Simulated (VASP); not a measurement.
## YS: phonons with RPBE

The system is YS.

```
Y S
1.0
     0.00000    2.74365    2.74365
     2.74365    0.00000    2.74365
     2.74365    2.74365    0.00000
Y S
1 1
Direct
  0.50000 0.50000 0.50000
  0.00000 0.00000 0.00000
```

```yaml
Program: VASP 6.6.1
Task: phonons
Functional: RPBE
Potentials_or_basis: VASP PAW PBE potentials, release 64 (Y_sv, S_h)
Cutoff: 980 eV
k_mesh: 6 × 6 × 6
Occupations: gaussian, width 0.01 eV
Spin: no spin polarisation
Further_INCAR_settings: ALGO = Fast; EDIFF = 1e-08; IBRION = 6; POTIM = 0.015; NSW = 1
```

| Property | Result |
| --- | --- |
| Relaxed volume | 21.62 Å³/atom |
| Relaxed cell | a = 3.940 Å, b = 3.940 Å, c = 3.940 Å, α = 60.00°, β = 60.00°, γ = 60.00° |
| Space group after relaxing (to 0.05 Å) | Fm-3m (No. 225) |
| Highest phonon frequency at Γ, LO-TO splitting left out | 273 cm⁻¹ |

Step by step:
```tsv
step	energy change (eV)	largest force (eV/Å)	pressure (GPa)	volume (Å³)
1	0.0000	0.0000	4.42	41.31
2	-0.0114	0.0000	-2.86	44.81
3	-0.0257	0.0000	-0.02	43.25
4	-0.0257	0.0000	0.06	43.21
5	-0.0257	0.0000	0.06	43.22
6	-0.0257	0.0000	0.06	43.22
7	-0.0257	0.0000	0.06	43.22
8	-0.0257	0.0000	0.06	43.22
9	-0.0257	0.0000	0.06	43.22
10	-0.0257	0.0000	0.06	43.22
11	-0.0257	0.0000	0.06	43.22
12	-0.0257	0.0000	0.06	43.22
13	-0.0257	0.0000	0.05	43.22
14	-0.0257	0.0000	0.04	43.22
15	-0.0257	0.0000	0.03	43.23
16	-0.0257	0.0000	0.00	43.25
```

Final structure:
```cif
data_structure
_symmetry_space_group_name_H-M 'P 1'
_symmetry_Int_Tables_number 1
_cell_length_a 3.9399
_cell_length_b 3.9399
_cell_length_c 3.9399
_cell_angle_alpha 60.000
_cell_angle_beta 60.000
_cell_angle_gamma 60.000
_cell_volume 43.25
loop_
_atom_site_label
_atom_site_type_symbol
_atom_site_fract_x
_atom_site_fract_y
_atom_site_fract_z
_atom_site_occupancy
Y1 Y 0.50000 0.50000 0.50000 1
S1 S 0.00000 0.00000 0.00000 1
```

Phonon frequencies in cm⁻¹ (negative: imaginary):
```tsv
q point	frequencies
(0.000, 0.000, 0.000)	0 0 0 273 273 273
```

Wall time 21 min on 1 thread of Intel(R) Xeon(R) Platinum 8488C (Sapphire Rapids) (shared host), peak memory 0.34 GiB.

Caveat: the PAW data sets were made with another functional, which shifts forces and pressure a little.
